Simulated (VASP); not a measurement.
Ba4Mg4F15 (a cell with a defect), 23 atoms in the cell. The cell holds a defect, 23 atoms: a = 8.181 Å, b = 7.475 Å, c = 5.772 Å, α = 90.00°, β = 90.00°, γ = 74.12°. 

```yaml
Program: VASP 6.6.1
Task: single point
Functional: PBE
Potentials_or_basis: VASP PAW PBE potentials, release 64 (Ba_sv, Mg, F)
Cutoff: 520 eV
k_mesh: 2 × 2 × 3
Occupations: methfessel-paxton, width 0.15 eV
Spin: no spin polarisation
Dipole_correction: no
Further_INCAR_settings: LREAL = Auto; ALGO = Fast; EDIFF = 1e-07; NBANDS = 94
```

Potentials or basis: VASP PAW PBE potentials, release 64 (Ba_sv, Mg, F).

Launch:

```console
$ cat potpaw_PBE.64/Ba_sv/POTCAR potpaw_PBE.64/Mg/POTCAR potpaw_PBE.64/F/POTCAR > POTCAR
$ mpirun -np 1 vasp_std > vasp.out
```

Hardware: 1 thread of Intel(R) Xeon(R) 6975P-C (Granite Rapids) (shared host).

Task: How long does it take, and how much memory?

Result: Wall time 4.9 min on 1 thread of Intel(R) Xeon(R) 6975P-C (Granite Rapids), on a shared host, peak memory 0.51 GiB. Counts: scf iterations 25, k points 8.
